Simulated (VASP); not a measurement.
# LiCd (Fd-3m) in VASP: single point with PBEsol

Aim: the single point of LiCd with PBEsol.

Everything below comes from runs of VASP 6.6.1. Logs are shortened: lines on timing, memory, paths and dates and some standing lists are left out, and cuts for length are marked.

## (1) The cell of the first run

It takes space group Fd-3m (No. 227, cubic). The conventional cell has a = 6.665 Å, b = 6.665 Å, c = 6.665 Å, α = 90.00°, β = 90.00°, γ = 90.00°. Within 3.8 Å of Li (site symmetry -43m) lie 4 Li at 2.89 Å and 10 Cd at 2.89 to 3.33 Å. Within 3.8 Å of Cd (site symmetry -43m) lie 10 Li at 2.89 to 3.33 Å and 4 Cd at 2.89 Å.

## (2) Single point, PBEsol

INCAR reads:

```
SYSTEM = LiCd
PREC = Accurate
ENCUT = 520
EDIFF = 1E-6
ISMEAR = -1
SIGMA = 0.01
LREAL = .FALSE.
LASPH = .TRUE.
NELM = 80
ALGO = Normal
ISIF = 2
LWAVE = .FALSE.
LCHARG = .TRUE.
GGA = PS
LELF = .TRUE.
LVHAR = .TRUE.
NBANDS = 23
```

KPOINTS reads:

```
Automatic mesh
0
G
  4 4 4
  0 0 0
```

POSCAR reads:

```
LiCd
1.0
    0.0000000000      3.3324200000      3.3324200000
    3.3324200000      0.0000000000      3.3324200000
    3.3324200000      3.3324200000      0.0000000000
Li Cd
2 2
Direct
    0.2500000000      0.2500000000      0.2500000000
    0.0000000000      0.0000000000      0.0000000000
    0.7500000000      0.7500000000      0.7500000000
    0.5000000000      0.5000000000      0.5000000000
```

Potentials or basis: VASP PAW PBE potentials, release 64 (Li_sv, Cd).

Run with:

```bash
$ cat potpaw_PBE.64/Li_sv/POTCAR potpaw_PBE.64/Cd/POTCAR > POTCAR
$ mpirun -np 1 vasp_std > vasp.out
```

OUTCAR:

```text
SYSTEM = LiCd
   PREC = Accurate
   ENCUT = 520
   EDIFF = 1E-6
   ISMEAR = -1
   LREAL = .FALSE.
   LASPH = .TRUE.
   NELM = 80
   ISIF = 2
   GGA = PS

 ion  position               nearest neighbor table
   1  0.250  0.250  0.250-   4 2.89   4 2.89   4 2.89   4 2.89
   2  0.000  0.000  0.000-   3 2.89   3 2.89   3 2.89   3 2.89
   3  0.750  0.750  0.750-   4 2.89   4 2.89   4 2.89   2 2.89   4 2.89   2 2.89   2 2.89   2 2.89

   4  0.500  0.500  0.500-   1 2.89   1 2.89   1 2.89   1 2.89   3 2.89   3 2.89   3 2.89   3 2.89

  LATTYP: Found a face centered cubic cell.
 ALAT       =     6.6648400000

  Lattice vectors:

 A1 = (   0.0000000000,   3.3324200000,   3.3324200000)
 A2 = (   3.3324200000,   0.0000000000,   3.3324200000)
 A3 = (   3.3324200000,   3.3324200000,   0.0000000000)

Analysis of symmetry for initial positions (statically):
=====================================================================
 Subroutine PRICEL returns:
 Original cell was already a primitive cell.

 Routine SETGRP: Setting up the symmetry group for a
 face centered cubic supercell.

 Subroutine GETGRP returns: Found 48 space group operations
 (whereof 24 operations were pure point group operations)
 out of a pool of 48 trial point group operations.

The static configuration has the point symmetry T_d .
 The point group associated with its full space group is O_h .

Analysis of symmetry for dynamics (positions and initial velocities):
=====================================================================
 Subroutine PRICEL returns:
 Original cell was already a primitive cell.

 Routine SETGRP: Setting up the symmetry group for a
 face centered cubic supercell.

 Subroutine GETGRP returns: Found 48 space group operations
 (whereof 24 operations were pure point group operations)
 out of a pool of 48 trial point group operations.

The dynamic configuration has the point symmetry T_d .
 The point group associated with its full space group is O_h .

 Subroutine INISYM returns: Found 48 space group operations
 (whereof 24 operations are pure point group operations),
 and found     1 'primitive' translations

----------------------------------------------------------------------------------------

                                     Primitive cell

  volume of cell :      74.0132

  direct lattice vectors                    reciprocal lattice vectors
     0.000000000  3.332420000  3.332420000    -0.150041111  0.150041111  0.150041111
     3.332420000  0.000000000  3.332420000     0.150041111 -0.150041111  0.150041111
     3.332420000  3.332420000  0.000000000     0.150041111  0.150041111 -0.150041111

  length of vectors
     4.712753560  4.712753560  4.712753560     0.259878828  0.259878828  0.259878828

  position of ions in fractional coordinates (direct lattice)
     0.250000000  0.250000000  0.250000000
     0.000000000  0.000000000  0.000000000
     0.750000000  0.750000000  0.750000000
     0.500000000  0.500000000  0.500000000

  ion indices of the primitive-cell ions
   primitive index   ion index
                 1           1
                 2           2
                 3           3
                 4           4

----------------------------------------------------------------------------------------

 KPOINTS: Automatic mesh

Automatic generation of k-mesh.
 Grid dimensions read from file:
 generate k-points for:    4    4    4

 Generating k-lattice:

  Cartesian coordinates                     Fractional coordinates (reciprocal lattice)
    -0.037510278  0.037510278  0.037510278     0.250000000  0.000000000  0.000000000
     0.037510278 -0.037510278  0.037510278     0.000000000  0.250000000  0.000000000
     0.037510278  0.037510278 -0.037510278     0.000000000  0.000000000  0.250000000

  Length of vectors
     0.064969707  0.064969707  0.064969707

  Shift w.r.t. Gamma in fractional coordinates (k-lattice)
     0.000000000  0.000000000  0.000000000

 Subroutine IBZKPT returns following result:
 ===========================================

 Found      8 irreducible k-points:

 Following reciprocal coordinates:
            Coordinates               Weight
  0.000000  0.000000  0.000000      1.000000
  0.250000  0.000000  0.000000      8.000000
  0.500000  0.000000  0.000000      4.000000
  0.250000  0.250000  0.000000      6.000000
  0.500000  0.250000  0.000000     24.000000
 -0.250000  0.250000  0.000000     12.000000
  0.500000  0.500000  0.000000      3.000000
 -0.250000  0.500000  0.250000      6.000000
   k-points           NKPTS =      8   k-points in BZ     NKDIM =      8   number of bands    NBANDS=     23
   number of dos      NEDOS =    301   number of ions     NIONS =      4
   total plane-waves  NPLWV =  46656
   dimension x,y,z NGX =    36 NGY =   36 NGZ =   36
   dimension x,y,z NGXF=    72 NGYF=   72 NGZF=   72
   ions per type =               2   2
   NGX,Y,Z   is equivalent  to a cutoff of  12.70, 12.70, 12.70 a.u.
   NGXF,Y,Z  is equivalent  to a cutoff of  25.40, 25.40, 25.40 a.u.
 SYSTEM =  LiCd
   PREC   = accura    normal or accurate (medium, high low for compatibility)
   ISTART =      0    job   : 0-new  1-cont  2-samecut
   ICHARG =      2    charge: 1-file 2-atom 10-const
   ISPIN  =      1    spin polarized calculation?
   LNONCOLLINEAR =      F non collinear calculations
   LSORBIT =      F    spin-orbit coupling
   LASPH  =      T    aspherical Exc in radial PAW
   ENCUT  =  520.0 eV  38.22 Ry    6.18 a.u.   8.76  8.76  8.76*2*pi/ulx,y,z
   NELM   =     80;   NELMIN=  2; NELMDL= -5     # of ELM steps
   EDIFF  = 0.1E-05   stopping-criterion for ELM
   LREAL  =      F    real-space projection
   EDIFFG = 0.1E-04   stopping-criterion for IOM
   NSW    =      0    number of steps for IOM
   IBRION =     -1    ionic relax: 0-MD 1-quasi-New 2-CG
   NFREE  =      0    steps in history (QN), initial steepest desc. (CG)
   ISIF   =      2    stress and relaxation
   ISYM   =      2    0-nonsym 1-usesym 2-fastsym
   POTIM  = 0.5000    time-step for ionic-motion
   TEBEG  =    0.0;   TEEND  =   0.0 temperature during run
   PSTRESS=    0.0 pullay stress
   NELECT =      30.0000    total number of electrons
   NUPDOWN=      -1.0000    fix difference up-down
   EMIN   =  10.00;   EMAX   =-10.00  energy-range for DOS
   EFERMI =   0.00;   METHOD = LEGACY
   ISMEAR =    -1;   SIGMA  =   0.01  broadening in eV -4-tet -1-fermi 0-gaus
   EFERMI_NEDOS =   21; number of points for ismear=-14 and -15
   IALGO  =     38    algorithm
   IMIX   =      4    mixing-type and parameters
     AMIX     =   0.40;   BMIX     =  1.00
     AMIX_MAG =   1.60;   BMIX_MAG =  1.00
  volume/ion in A,a.u.               =      18.50       124.87
  Fermi-wavevector in a.u.,A,eV,Ry     =   1.211562  2.289520 19.971742  1.467882
  Thomas-Fermi vector in A             =   2.347073
   LORBIT       =      0    0 simple, 1 ext, 2 COOP (PROOUT), +10 PAW based schemes
   GGA     = PS    functional components
   LHFCALC =     F    Hartree Fock is set to
   AEXX    =    0.0000 exact exchange contribution
   IVDW    =     0    specifies the selected vdW correction
   LEPSILON=     F    determine dielectric tensor
   LRPA    =     F    only Hartree local field effects (RPA)
 non-spin polarized calculation
  energy-cutoff  :      520.00
  volume of cell :       74.01
 maximum number of plane-waves:      2012
   NGX = 17   NGY = 17   NGZ = 17

 number of electron      30.0000026 magnetization

 Free energy of the ion-electron system (eV)
  ---------------------------------------------------
  ext. energy  EPLUGINS =         0.00000000
  ---------------------------------------------------
  free energy    TOTEN  =        -7.40981684 eV

  energy without entropy =       -7.40528955  energy(sigma->0) =       -7.40755319

 E-fermi :   1.9190     XC(G=0):  -9.7411

 val. band max:        1.9101576260   @ k =   0.5000   0.2500   0.0000
 cond. band min:       2.0662678518   @ k =   0.2500   0.2500   0.0000
 fundamental gap:      0.1561102257
 Fermi energy:         1.9190306531

 k-point     1 :       0.0000    0.0000    0.0000
  band No.  band energies     occupation
      1     -43.6881      2.00000
      2     -43.6631      2.00000
      3      -7.0181      2.00000
      4      -7.0181      2.00000
      5      -7.0181      2.00000
      6      -6.9790      2.00000
[... 15 lines left out ...]
     22       7.1954      0.00000
     23       7.1954      0.00000

 k-point     2 :       0.2500    0.0000    0.0000
  band No.  band energies     occupation
      1     -43.6854      2.00000
      2     -43.6658      2.00000
      3      -7.0877      2.00000
      4      -7.0877      2.00000
      5      -7.0005      2.00000
      6      -6.8696      2.00000
[... 15 lines left out ...]
     22       7.8278      0.00000
     23       9.3857      0.00000

 k-point     3 :       0.5000    0.0000    0.0000
  band No.  band energies     occupation
      1     -43.6819      2.00000
      2     -43.6694      2.00000
      3      -7.0693      2.00000
      4      -7.0693      2.00000
      5      -6.9935      2.00000
      6      -6.8828      2.00000
[... 15 lines left out ...]
     22      11.0205      0.00000
     23      11.6153      0.00000

 k-point     4 :       0.2500    0.2500    0.0000
  band No.  band energies     occupation
      1     -43.6844      2.00000
      2     -43.6668      2.00000
      3      -7.1329      2.00000
      4      -7.0466      2.00000
      5      -7.0466      2.00000
      6      -6.8485      2.00000
[... 15 lines left out ...]
     22       9.7972      0.00000
     23       9.7972      0.00000

 k-point     5 :       0.5000    0.2500    0.0000
  band No.  band energies     occupation
      1     -43.6799      2.00000
      2     -43.6712      2.00000
      3      -7.1636      2.00000
      4      -7.0833      2.00000
      5      -6.9875      2.00000
      6      -6.7411      2.00000
[... 15 lines left out ...]
     22      11.1237      0.00000
     23      11.8691      0.00000

 k-point     6 :      -0.2500    0.2500    0.0000
  band No.  band energies     occupation
      1     -43.6818      2.00000
      2     -43.6694      2.00000
      3      -7.1357      2.00000
      4      -7.1301      2.00000
      5      -6.9212      2.00000
      6      -6.8529      2.00000
[... 15 lines left out ...]
     22       9.3154      0.00000
     23      11.3835      0.00000

 k-point     7 :       0.5000    0.5000    0.0000
  band No.  band energies     occupation
      1     -43.6756      2.00000
      2     -43.6756      2.00000
      3      -7.0773      2.00000
      4      -7.0773      2.00000
      5      -6.9980      2.00000
      6      -6.9980      2.00000
[... 15 lines left out ...]
     22      11.2485      0.00000
     23      12.9825      0.00000

 k-point     8 :      -0.2500    0.5000    0.2500
  band No.  band energies     occupation
      1     -43.6755      2.00000
      2     -43.6755      2.00000
      3      -7.1647      2.00000
      4      -7.1647      2.00000
      5      -6.8102      2.00000
      6      -6.8102      2.00000
[... 15 lines left out ...]
     22      11.6561      0.00000
     23      12.2930      0.00000

------------------------ aborting loop because EDIFF is reached ----------------------------------------

  FORCE on cell =-STRESS in cart. coord.  units (eV):
  Direction    XX          YY          ZZ          XY          YZ          ZX
  --------------------------------------------------------------------------------------
  -------------------------------------------------------------------------------------
  Total       -0.5137272     -0.5137272     -0.5137272     -0.0000000      0.0000000     -0.0000000
  in kB      -11.1207474    -11.1207474    -11.1207474     -0.0000000      0.0000000     -0.0000000
  external PRESSURE =     -11.1207474 kB  Pullay stress =       0.0000000 kB

 VOLUME and BASIS-vectors are now :
 -----------------------------------------------------------------------------
  energy-cutoff  :      520.00
  volume of cell :       74.01
      direct lattice vectors                 reciprocal lattice vectors
     0.000000000  3.332420000  3.332420000    -0.150041111  0.150041111  0.150041111
     3.332420000  0.000000000  3.332420000     0.150041111 -0.150041111  0.150041111
     3.332420000  3.332420000  0.000000000     0.150041111  0.150041111 -0.150041111

 POSITION                                       TOTAL-FORCE (eV/Angst)
 -----------------------------------------------------------------------------------
      1.66621      1.66621      1.66621         0.000000      0.000000      0.000000
      0.00000      0.00000      0.00000        -0.000000     -0.000000     -0.000000
      4.99863      4.99863      4.99863         0.000000      0.000000      0.000000
      3.33242      3.33242      3.33242        -0.000000     -0.000000     -0.000000
 -----------------------------------------------------------------------------------
    total drift:                                0.000000      0.000000      0.000000

  FREE ENERGIE OF THE ION-ELECTRON SYSTEM (eV)
  ---------------------------------------------------
  free  energy   TOTEN  =        -7.4098168406 eV

  energy  without entropy=       -7.4052895486  energy(sigma->0) =       -7.40755319
```

It took 23 s on 1 thread of Intel Xeon 8259CL, shared host; peak memory 0.2 GiB.

What came out:

```
Free energy            : -7.4098 eV
Band gap on the k mesh : zero (bands 15 and 16 overlap by 4.77 eV)
```

Caveat: the k points lie up to 0.41 Å⁻¹ apart, too coarse for converged energies and pressures of a metal; the cutoff is under 1.25 times the usual one of these potentials, so pressure, stress and relaxed cells hold a basis-set (Pulay) error; the PAW data sets were made with another functional, which shifts forces and pressure a little.
